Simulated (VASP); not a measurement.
# Gap, carriers and strain in H, part 5 of 8

Aim: the gap of H, the masses at its band edges and their response to strain. The start is a computed cell from the Materials Project.

VASP 6.6.1, plane waves and PAW; the level of theory is named at each step.

So far, least gap on mesh and path (eV): step 3 (bands on a dense mesh) 8.54; step 6 (bands on the mesh of the strain series) 8.54; step 8 (bands of the strained cell, strain hydrostatic -0.5 %) 8.50; step 10 (bands of the strained cell, strain hydrostatic 0.5 %) 8.57.

## Step 12: Bands of the strained cell, strain along x -0.5 %

Level of this step: PBEsol; plane waves and PAW (H) (VASP).

INCAR reads:

```
SYSTEM = H
PREC = Accurate
ENCUT = 400
EDIFF = 1E-06
NELM = 100
ISMEAR = 0
SIGMA = 0.02
LREAL = .FALSE.
ALGO = Normal
GGA = PS
NBANDS = 13
LORBIT = 11
LWAVE = .FALSE.
LCHARG = .FALSE.
KPAR = 4
ISIF = 2
```

POSCAR reads:

```
H
1.0
   -1.6830763300      1.6915340000      2.0584740000
    1.6830763300     -1.6915340000      2.0584740000
    1.6830763300      1.6915340000     -2.0584740000
H
2
Direct
    0.9076395688      0.9076395688      0.0000000000
    0.0923604312      0.0923604312      0.0000000000
```

KPOINTS reads:

```
Automatic mesh
0
Gamma
12 12 12
0 0 0
```

KPOINTS_OPT reads:

```
Line mode
16
Line-mode
Reciprocal
  0.00000000   0.00000000   0.00000000 GAMMA
 -0.41713094   0.41713094   0.41713094 X

 -0.41713094   0.41713094   0.41713094 X
 -0.33594581   0.33594581   0.49831607 L

 -0.33594581   0.33594581   0.49831607 L
  0.00000000   0.00000000   0.50000000 T

  0.00000000   0.00000000   0.50000000 T
  0.25000000   0.25000000   0.25000000 W

  0.25000000   0.25000000   0.25000000 W
  0.00000000   0.50000000   0.00000000 R

  0.00000000   0.50000000   0.00000000 R
  0.41713094   0.58286906  -0.41713094 X1

  0.41713094   0.58286906  -0.41713094 X1
  0.50000000   0.50000000  -0.50000000 Z

  0.50000000   0.50000000  -0.50000000 Z
  0.00000000   0.00000000   0.00000000 GAMMA

  0.00000000   0.00000000   0.00000000 GAMMA
  0.41881487  -0.41881487   0.41881487 Y

  0.41881487  -0.41881487   0.41881487 Y
  0.50000000   0.00000000   0.00000000 S

  0.50000000   0.00000000   0.00000000 S
  0.25000000   0.25000000   0.25000000 W

  0.33594581  -0.33594581   0.50168393 L1
  0.41881487  -0.41881487   0.41881487 Y

  0.58118513   0.41881487  -0.41881487 Y1
  0.50000000   0.50000000  -0.50000000 Z
```

PAW data sets: H (PBE family, release 64).

Command:

```
$ mpirun -np 4 vasp_std
```

The program printed:

```text
[... set-up lines as in an earlier step ...]
 entering main loop
       N       E                     dE             d eps       ncg     rms          rms(c)
DAV:   1    -0.576265601447E+01   -0.57627E+01   -0.39012E+02  7346   0.812E+01
DAV:   2    -0.699026515315E+01   -0.12276E+01   -0.12206E+01  9316   0.158E+01
DAV:   3    -0.699934279912E+01   -0.90776E-02   -0.90751E-02  8813   0.937E-01
DAV:   4    -0.699934968738E+01   -0.68883E-05   -0.68882E-05  8340   0.315E-02
[...]
DAV:  10    -0.651644909132E+01   -0.12871E-04   -0.12323E-05  8170   0.125E-02    0.321E-03
DAV:  11    -0.651645147290E+01   -0.23816E-05   -0.23674E-06  8753   0.432E-03    0.439E-04
DAV:  12    -0.651645160961E+01   -0.13671E-06   -0.45258E-08  8465   0.758E-04
   1 F= -.65164516E+01 E0= -.65164516E+01  d E =-.238085E-46
 Start KPOINTS_OPT (optional k-point list driver)
k-point batch [1-208\208]
       N       E                     dE             ncg
DAV:   1    -0.309140273220E+04   -0.19157E+05     5416
DAV:   2    -0.334549123494E+04   -0.25409E+03     7071
DAV:   3    -0.334729436673E+04   -0.18031E+01     6739
DAV:   4    -0.334729533744E+04   -0.97071E-03     6236
DAV:   5    -0.334729533834E+04   -0.90522E-06     6552
```

The job ended after 6 s (4 MPI ranks of Intel Xeon 6975P-C (Granite Rapids), shared host; peak memory 0.71 GiB).

Parts of OUTCAR (step 12):

```text
  Total       -0.0963373     -0.0971635     -0.1192129      0.0000000      0.0000000      0.0000000
  in kB       -6.5843822     -6.6408555     -8.1478690      0.0000000      0.0000000      0.0000000
  external PRESSURE =      -7.1243689 kB  Pullay stress =       0.0000000 kB

 POSITION                                       TOTAL-FORCE (eV/Angst)
 -----------------------------------------------------------------------------------
      0.00000      0.00000      3.73670        -0.000000     -0.000000      0.001637
      0.00000      0.00000      0.38024         0.000000      0.000000     -0.001637
 -----------------------------------------------------------------------------------
    total drift:                                0.000000      0.000000     -0.000000

  FREE ENERGIE OF THE ION-ELECTRON SYSTEM (eV)
  ---------------------------------------------------
  free  energy   TOTEN  =        -6.5164516096 eV

  energy  without entropy=       -6.5164516096  energy(sigma->0) =       -6.51645161

[... 1 part as in an earlier step ...]

[... 2 further parts left out ...]
[key lines of the parts left out:]
E-fermi :  -7.6549
```

Electronic bands along the path, in eV, zero at the valence-band top; v1 is the highest filled band, c1 the lowest empty one:

```csv
point,v1,c1,c2,c3
Γ,-2.51,13.48,16.71,23.23
0.47 of the way,-1.52,11.63,13.72,20.33
X,-0.09,10.04,13.23,16.14
0.47 of the way,-0.10,10.11,13.29,14.85
L,-0.15,10.34,13.22,13.79
0.53 of the way,-0.49,10.97,12.25,14.42
T,-0.63,10.33,13.67,15.95
0.47 of the way,-0.57,10.81,11.98,15.49
W,-0.50,10.94,12.53,12.54
0.53 of the way,-0.70,9.20,14.19,15.76
R,-0.85,8.54,16.69,18.41
0.47 of the way,-0.58,9.20,14.13,17.86
X1,-0.09,10.04,13.23,16.14
0.53 of the way,-0.02,9.79,14.47,15.86
Z,0.00,9.72,15.17,15.79
0.53 of the way,-1.47,10.20,18.22,18.33
Γ,-2.51,13.48,16.71,23.23
0.47 of the way,-1.52,11.63,13.67,20.37
Y,-0.09,10.03,13.22,16.24
0.53 of the way,-0.59,9.17,14.13,17.95
S,-0.86,8.52,16.72,18.46
0.53 of the way,-0.67,9.38,13.83,15.27
W,-0.50,10.94,12.53,12.54
jump to L1,-0.15,10.34,13.22,13.79
0.53 of the way,-0.10,10.09,13.28,14.88
Y,-0.09,10.03,13.22,16.24
```

The electronic bands as a text plot (rows in eV, shown from -2.5 to 12.5 only; labels by their first letter):

```
   12.2 |  + + +    +                      +   + + +
   11.6 |   + +    +    ++                      + +
   11.0 |    +      +   +++               +      +
   10.3 |      ++++  +++   +       +     +         +         ++
    9.7 |                         + +++++           +++     +  ++
    9.1 |                   ++  ++                     +   +
    8.5 |                     ++                        +++
    7.8 |
    7.2 |
    6.6 |
    6.0 |
    5.3 |
    4.7 |
    4.1 |
    3.4 |
    2.8 |
    2.2 |
    1.6 |
    0.9 |
    0.3 |                            *
   -0.3 |     **************     **** **          *****     *****
   -0.9 |    *              *****       *        *     *****
   -1.6 |   *                            *      *
   -2.2 |***                              ******
         Γ      X L   T   W   R    X Z      Γ       Y    S  W|Y|Z
```

On this path the gap is indirect, 8.52 eV, with the valence top at Z and the conduction bottom at S. The least direct gap is 9.38 eV.

## Step 13: Strained cell, atoms relaxed, strain along x 0.5 %

INCAR: that of step 12 with these lines changed.

```diff
@@ -10,3 +10,3 @@
 GGA = PS
-NBANDS = 13
+NBANDS = 7
 LORBIT = 11
@@ -15,2 +15,5 @@
 KPAR = 4
+IBRION = 2
+NSW = 30
 ISIF = 2
+EDIFFG = -0.003
```

POSCAR reads:

```
H
1.0
   -1.6999916700      1.6915340000      2.0584740000
    1.6999916700     -1.6915340000      2.0584740000
    1.6999916700      1.6915340000     -2.0584740000
H
2
Direct
    0.9076395688      0.9076395688      0.0000000000
    0.0923604312      0.0923604312      0.0000000000
```

KPOINTS is that of step 12.

Command:

```
$ mpirun -np 4 vasp_std
```

The program printed:

```text
[... set-up lines as in an earlier step ...]
 entering main loop
       N       E                     dE             d eps       ncg     rms          rms(c)
DAV:   1    -0.671043898723E+01   -0.67104E+01   -0.38659E+02  3969   0.146E+02
DAV:   2    -0.700095640338E+01   -0.29052E+00   -0.29052E+00  5369   0.106E+01
DAV:   3    -0.700131870726E+01   -0.36230E-03   -0.36230E-03  4284   0.343E-01
DAV:   4    -0.700131921113E+01   -0.50387E-06   -0.50387E-06  5796   0.127E-02
[...]
DAV:  10    -0.651660027097E+01   -0.12324E-04   -0.11978E-05  4508   0.200E-02    0.288E-03
DAV:  11    -0.651660274904E+01   -0.24781E-05   -0.26983E-06  4592   0.814E-03    0.294E-04
DAV:  12    -0.651660287174E+01   -0.12271E-06   -0.44519E-08  4606   0.129E-03
   1 F= -.65166029E+01 E0= -.65166029E+01  d E =-.651660E+01
[...]
reached required accuracy - stopping structural energy minimisation
```

Elapsed: 3 s, on 4 MPI ranks; peak memory 0.52 GiB; 10 s of CPU time.

OUTCAR, selected parts (step 13):

```text
  Total       -0.0983117     -0.0976013     -0.1208508     -0.0000000      0.0000000      0.0000000
  in kB       -6.6524686     -6.6043963     -8.1776238     -0.0000000      0.0000000      0.0000000
  external PRESSURE =      -7.1448295 kB  Pullay stress =       0.0000000 kB

 POSITION                                       TOTAL-FORCE (eV/Angst)
 -----------------------------------------------------------------------------------
      0.00000      0.00000      3.73670         0.000000     -0.000000      0.002388
      0.00000      0.00000      0.38024        -0.000000      0.000000     -0.002388
 -----------------------------------------------------------------------------------
    total drift:                                0.000000      0.000000     -0.000000

  FREE ENERGIE OF THE ION-ELECTRON SYSTEM (eV)
  ---------------------------------------------------
  free  energy   TOTEN  =        -6.5166028717 eV

  energy  without entropy=       -6.5166028717  energy(sigma->0) =       -6.51660287

[... 2 parts as in an earlier step ...]

[... 2 further parts left out ...]
[key lines of the parts left out:]
E-fermi :  -7.7182
```

Hardly anything moved in the relaxation; the energy changed by under 0.2 meV an atom.

## Step 14: Bands of the strained cell, strain along x 0.5 %

INCAR: that of step 13 with these lines changed.

```diff
@@ -10,3 +10,3 @@
 GGA = PS
-NBANDS = 7
+NBANDS = 13
 LORBIT = 11
@@ -15,5 +15,2 @@
 KPAR = 4
-IBRION = 2
-NSW = 30
 ISIF = 2
-EDIFFG = -0.003
```

POSCAR is that of step 13.

KPOINTS is that of step 13.

KPOINTS_OPT reads:

```
Line mode
16
Line-mode
Reciprocal
  0.00000000   0.00000000   0.00000000 GAMMA
 -0.41881487   0.41881487  -0.41881487 X

 -0.41881487   0.41881487  -0.41881487 X
 -0.33932211   0.33932211  -0.49830763 L

 -0.33932211   0.33932211  -0.49830763 L
  0.00000000   0.00000000  -0.50000000 T

  0.00000000   0.00000000  -0.50000000 T
 -0.25000000  -0.25000000  -0.25000000 W

 -0.25000000  -0.25000000  -0.25000000 W
 -0.50000000   0.00000000   0.00000000 R

 -0.50000000   0.00000000   0.00000000 R
 -0.58118513  -0.41881487   0.41881487 X1

 -0.58118513  -0.41881487   0.41881487 X1
 -0.50000000  -0.50000000   0.50000000 Z

 -0.50000000  -0.50000000   0.50000000 Z
  0.00000000   0.00000000   0.00000000 GAMMA

  0.00000000   0.00000000   0.00000000 GAMMA
  0.42050724  -0.42050724  -0.42050724 Y

  0.42050724  -0.42050724  -0.42050724 Y
  0.00000000  -0.50000000   0.00000000 S

  0.00000000  -0.50000000   0.00000000 S
 -0.25000000  -0.25000000  -0.25000000 W

  0.33932211  -0.33932211  -0.50169237 L1
  0.42050724  -0.42050724  -0.42050724 Y

 -0.42050724  -0.57949276   0.42050724 Y1
 -0.50000000  -0.50000000   0.50000000 Z
```

Command:

```
$ mpirun -np 4 vasp_std
```

The program printed:

```text
[... set-up lines as in an earlier step ...]
 entering main loop
       N       E                     dE             d eps       ncg     rms          rms(c)
DAV:   1    -0.575377593232E+01   -0.57538E+01   -0.36866E+02  7280   0.787E+01
DAV:   2    -0.699265394611E+01   -0.12389E+01   -0.12322E+01  9392   0.159E+01
DAV:   3    -0.700131270821E+01   -0.86588E-02   -0.86564E-02  8882   0.933E-01
DAV:   4    -0.700131920298E+01   -0.64948E-05   -0.64947E-05  8383   0.310E-02
[...]
DAV:  10    -0.651660020392E+01   -0.12936E-04   -0.12535E-05  8185   0.126E-02    0.329E-03
DAV:  11    -0.651660273143E+01   -0.25275E-05   -0.25114E-06  8693   0.445E-03    0.438E-04
DAV:  12    -0.651660287058E+01   -0.13915E-06   -0.45123E-08  8535   0.761E-04
   1 F= -.65166029E+01 E0= -.65166029E+01  d E =-.106187E-57
 Start KPOINTS_OPT (optional k-point list driver)
k-point batch [1-208\208]
       N       E                     dE             ncg
DAV:   1    -0.290335868464E+04   -0.18923E+05     5456
DAV:   2    -0.315514811554E+04   -0.25179E+03     7043
DAV:   3    -0.315687025352E+04   -0.17221E+01     6791
DAV:   4    -0.315687122836E+04   -0.97484E-03     6271
DAV:   5    -0.315687122933E+04   -0.97056E-06     6667
```

Run time: 6 s. Hardware: 4 MPI ranks; peak memory 0.7 GiB.

From OUTCAR (step 14):

```text
  Total       -0.0983607     -0.0976499     -0.1208777     -0.0000000      0.0000000      0.0000000
  in kB       -6.6557841     -6.6076844     -8.1794442     -0.0000000      0.0000000      0.0000000
  external PRESSURE =      -7.1476376 kB  Pullay stress =       0.0000000 kB

 POSITION                                       TOTAL-FORCE (eV/Angst)
 -----------------------------------------------------------------------------------
      0.00000      0.00000      3.73670        -0.000000      0.000000      0.002383
      0.00000      0.00000      0.38024         0.000000     -0.000000     -0.002383
 -----------------------------------------------------------------------------------
    total drift:                                0.000000      0.000000     -0.000000

  FREE ENERGIE OF THE ION-ELECTRON SYSTEM (eV)
  ---------------------------------------------------
  free  energy   TOTEN  =        -6.5166028706 eV

  energy  without entropy=       -6.5166028706  energy(sigma->0) =       -6.51660287

[... 2 parts as in an earlier step ...]

[... 1 further part left out ...]
[key lines of the parts left out:]
E-fermi :  -7.6539
```

The run ends at a pressure of -0.71 GPa, with forces up to 0.0024 eV/Å.

## Step 15: Strained cell, atoms relaxed

INCAR: that of step 14 with these lines changed.

```diff
@@ -10,3 +10,3 @@
 GGA = PS
-NBANDS = 13
+NBANDS = 7
 LORBIT = 11
@@ -15,2 +15,5 @@
 KPAR = 4
+IBRION = 2
+NSW = 30
 ISIF = 2
+EDIFFG = -0.003
```

POSCAR reads:

```
H
1.0
   -1.6915340000      1.6830763300      2.0584740000
    1.6915340000     -1.6830763300      2.0584740000
    1.6915340000      1.6830763300     -2.0584740000
H
2
Direct
    0.9076395688      0.9076395688      0.0000000000
    0.0923604312      0.0923604312      0.0000000000
```

KPOINTS is that of step 14.

Command:

```
$ mpirun -np 4 vasp_std
```

The program printed:

```text
[... set-up lines as in an earlier step ...]
 entering main loop
       N       E                     dE             d eps       ncg     rms          rms(c)
DAV:   1    -0.670307197601E+01   -0.67031E+01   -0.37752E+02  3976   0.146E+02
DAV:   2    -0.699901898643E+01   -0.29595E+00   -0.29595E+00  5383   0.107E+01
DAV:   3    -0.699934925656E+01   -0.33027E-03   -0.33027E-03  4270   0.345E-01
DAV:   4    -0.699934969564E+01   -0.43908E-06   -0.43908E-06  5866   0.128E-02
[...]
DAV:  10    -0.651644911375E+01   -0.12327E-04   -0.12096E-05  4487   0.200E-02    0.284E-03
DAV:  11    -0.651645148925E+01   -0.23755E-05   -0.25839E-06  4620   0.794E-03    0.298E-04
DAV:  12    -0.651645161118E+01   -0.12193E-06   -0.46005E-08  4571   0.130E-03
   1 F= -.65164516E+01 E0= -.65164516E+01  d E =-.651645E+01
[...]
reached required accuracy - stopping structural energy minimisation
```

Wall time 3 s (4 MPI ranks); peak memory 0.52 GiB; 10 s of CPU time.

OUTCAR, selected parts (step 15):

```text
  Total       -0.0971162     -0.0962903     -0.1191868      0.0000000      0.0000000      0.0000000
  in kB       -6.6376165     -6.5811697     -8.1460856      0.0000000      0.0000000      0.0000000
  external PRESSURE =      -7.1216239 kB  Pullay stress =       0.0000000 kB

  FREE ENERGIE OF THE ION-ELECTRON SYSTEM (eV)
  ---------------------------------------------------
  free  energy   TOTEN  =        -6.5164516112 eV

  energy  without entropy=       -6.5164516112  energy(sigma->0) =       -6.51645161

[... 3 parts as in an earlier step ...]

[... 2 further parts left out ...]
[key lines of the parts left out:]
E-fermi :  -7.7177
```

## Step 16: Bands of the strained cell

INCAR: that of step 15 with these lines changed.

```diff
@@ -10,3 +10,3 @@
 GGA = PS
-NBANDS = 7
+NBANDS = 13
 LORBIT = 11
@@ -15,5 +15,2 @@
 KPAR = 4
-IBRION = 2
-NSW = 30
 ISIF = 2
-EDIFFG = -0.003
```

POSCAR is that of step 15.

KPOINTS is that of step 15.

KPOINTS_OPT reads:

```
Line mode
16
Line-mode
Reciprocal
  0.00000000   0.00000000   0.00000000 GAMMA
 -0.41713094   0.41713094  -0.41713094 X

 -0.41713094   0.41713094  -0.41713094 X
 -0.33594581   0.33594581  -0.49831607 L

 -0.33594581   0.33594581  -0.49831607 L
  0.00000000   0.00000000  -0.50000000 T

  0.00000000   0.00000000  -0.50000000 T
 -0.25000000  -0.25000000  -0.25000000 W

 -0.25000000  -0.25000000  -0.25000000 W
 -0.50000000   0.00000000   0.00000000 R

 -0.50000000   0.00000000   0.00000000 R
 -0.58286906  -0.41713094   0.41713094 X1

 -0.58286906  -0.41713094   0.41713094 X1
 -0.50000000  -0.50000000   0.50000000 Z

 -0.50000000  -0.50000000   0.50000000 Z
  0.00000000   0.00000000   0.00000000 GAMMA

  0.00000000   0.00000000   0.00000000 GAMMA
  0.41881487  -0.41881487  -0.41881487 Y

  0.41881487  -0.41881487  -0.41881487 Y
  0.00000000  -0.50000000   0.00000000 S

  0.00000000  -0.50000000   0.00000000 S
 -0.25000000  -0.25000000  -0.25000000 W

  0.33594581  -0.33594581  -0.50168393 L1
  0.41881487  -0.41881487  -0.41881487 Y

 -0.41881487  -0.58118513   0.41881487 Y1
 -0.50000000  -0.50000000   0.50000000 Z
```

Command:

```
$ mpirun -np 4 vasp_std
```

The program printed:

```text
[... set-up lines as in an earlier step ...]
 entering main loop
       N       E                     dE             d eps       ncg     rms          rms(c)
DAV:   1    -0.579530030097E+01   -0.57953E+01   -0.37450E+02  7336   0.796E+01
DAV:   2    -0.699057231052E+01   -0.11953E+01   -0.11884E+01  9374   0.156E+01
DAV:   3    -0.699934302475E+01   -0.87707E-02   -0.87684E-02  8868   0.935E-01
DAV:   4    -0.699934968759E+01   -0.66628E-05   -0.66628E-05  8330   0.313E-02
[...]
DAV:  10    -0.651644909117E+01   -0.12872E-04   -0.12332E-05  8235   0.125E-02    0.321E-03
DAV:  11    -0.651645147296E+01   -0.23818E-05   -0.23676E-06  8733   0.432E-03    0.440E-04
DAV:  12    -0.651645160960E+01   -0.13664E-06   -0.45240E-08  8530   0.758E-04
   1 F= -.65164516E+01 E0= -.65164516E+01  d E =-.238093E-46
 Start KPOINTS_OPT (optional k-point list driver)
k-point batch [1-208\208]
       N       E                     dE             ncg
DAV:   1    -0.310224922965E+04   -0.18675E+05     5424
DAV:   2    -0.334567909885E+04   -0.24343E+03     7127
DAV:   3    -0.334734140416E+04   -0.16623E+01     6728
DAV:   4    -0.334734231682E+04   -0.91266E-03     6283
DAV:   5    -0.334734231768E+04   -0.86393E-06     6562
```

Wall time 6 s (4 MPI ranks); peak memory 0.72 GiB.

From OUTCAR (step 16):

```text
  Total       -0.0971637     -0.0963374     -0.1192130      0.0000000      0.0000000      0.0000000
  in kB       -6.6408671     -6.5843916     -8.1478727      0.0000000      0.0000000      0.0000000
  external PRESSURE =      -7.1243771 kB  Pullay stress =       0.0000000 kB

 POSITION                                       TOTAL-FORCE (eV/Angst)
 -----------------------------------------------------------------------------------
      0.00000      0.00000      3.73670         0.000000     -0.000000      0.001637
      0.00000      0.00000      0.38024        -0.000000      0.000000     -0.001637
 -----------------------------------------------------------------------------------
    total drift:                                0.000000      0.000000     -0.000000

[... 4 parts as in an earlier step ...]

[... 1 further part left out ...]
[key lines of the parts left out:]
E-fermi :  -7.6549
```

The electronic bands at the labelled points (eV, zero at the valence-band top; v1 is the highest filled band, c1 the lowest empty one):

(Unchanged from step 12.)

The electronic bands as a text plot (rows in eV, shown from -2.5 to 12.5 only; labels by their first letter):

```
   12.2 |  + + +    +                      +   + + +
   11.6 |   + +    +    ++                      + +
   11.0 |    +      +   +++               +      +
   10.3 |      ++++  +++   +       +     +         +         ++
    9.7 |                         + +++++           +++     +  ++
    9.1 |                   ++  ++                     +   +
    8.5 |                     ++                        +++
    7.8 |
    7.2 |
    6.6 |
    6.0 |
    5.3 |
    4.7 |
    4.1 |
    3.4 |
    2.8 |
    2.2 |
    1.6 |
    0.9 |
    0.3 |                            *
   -0.3 |     **************     **** **          *****     *****
   -0.9 |    *              *****       *        *     *****
   -1.6 |   *                            *      *
   -2.2 |***                              ******
         Γ      X L   T   W   R    X Z      Γ       Y    S  W|Y|Z
```

The path shows an indirect gap of 8.52 eV (valence top at Z, conduction bottom at S). The least direct gap is 9.38 eV.

[end of part 5 of 8]

[Lines on the potential files, build, host, timing and source positions are cut from VASP's logs without a mark.]

[Logs are printed without paths, hosts, clocks, repeated set-up lines and the standing remarks that a program may print on its own settings, such as how far it seeks lower states.]

[Hosts, paths, dates, database ids (printed as entryN), source tags and the programs' standing remarks are cut or masked in the printed files.]

[In band tables of VASP the shares of atoms and orbitals are scaled to a sum of 1 inside the atoms' spheres.]
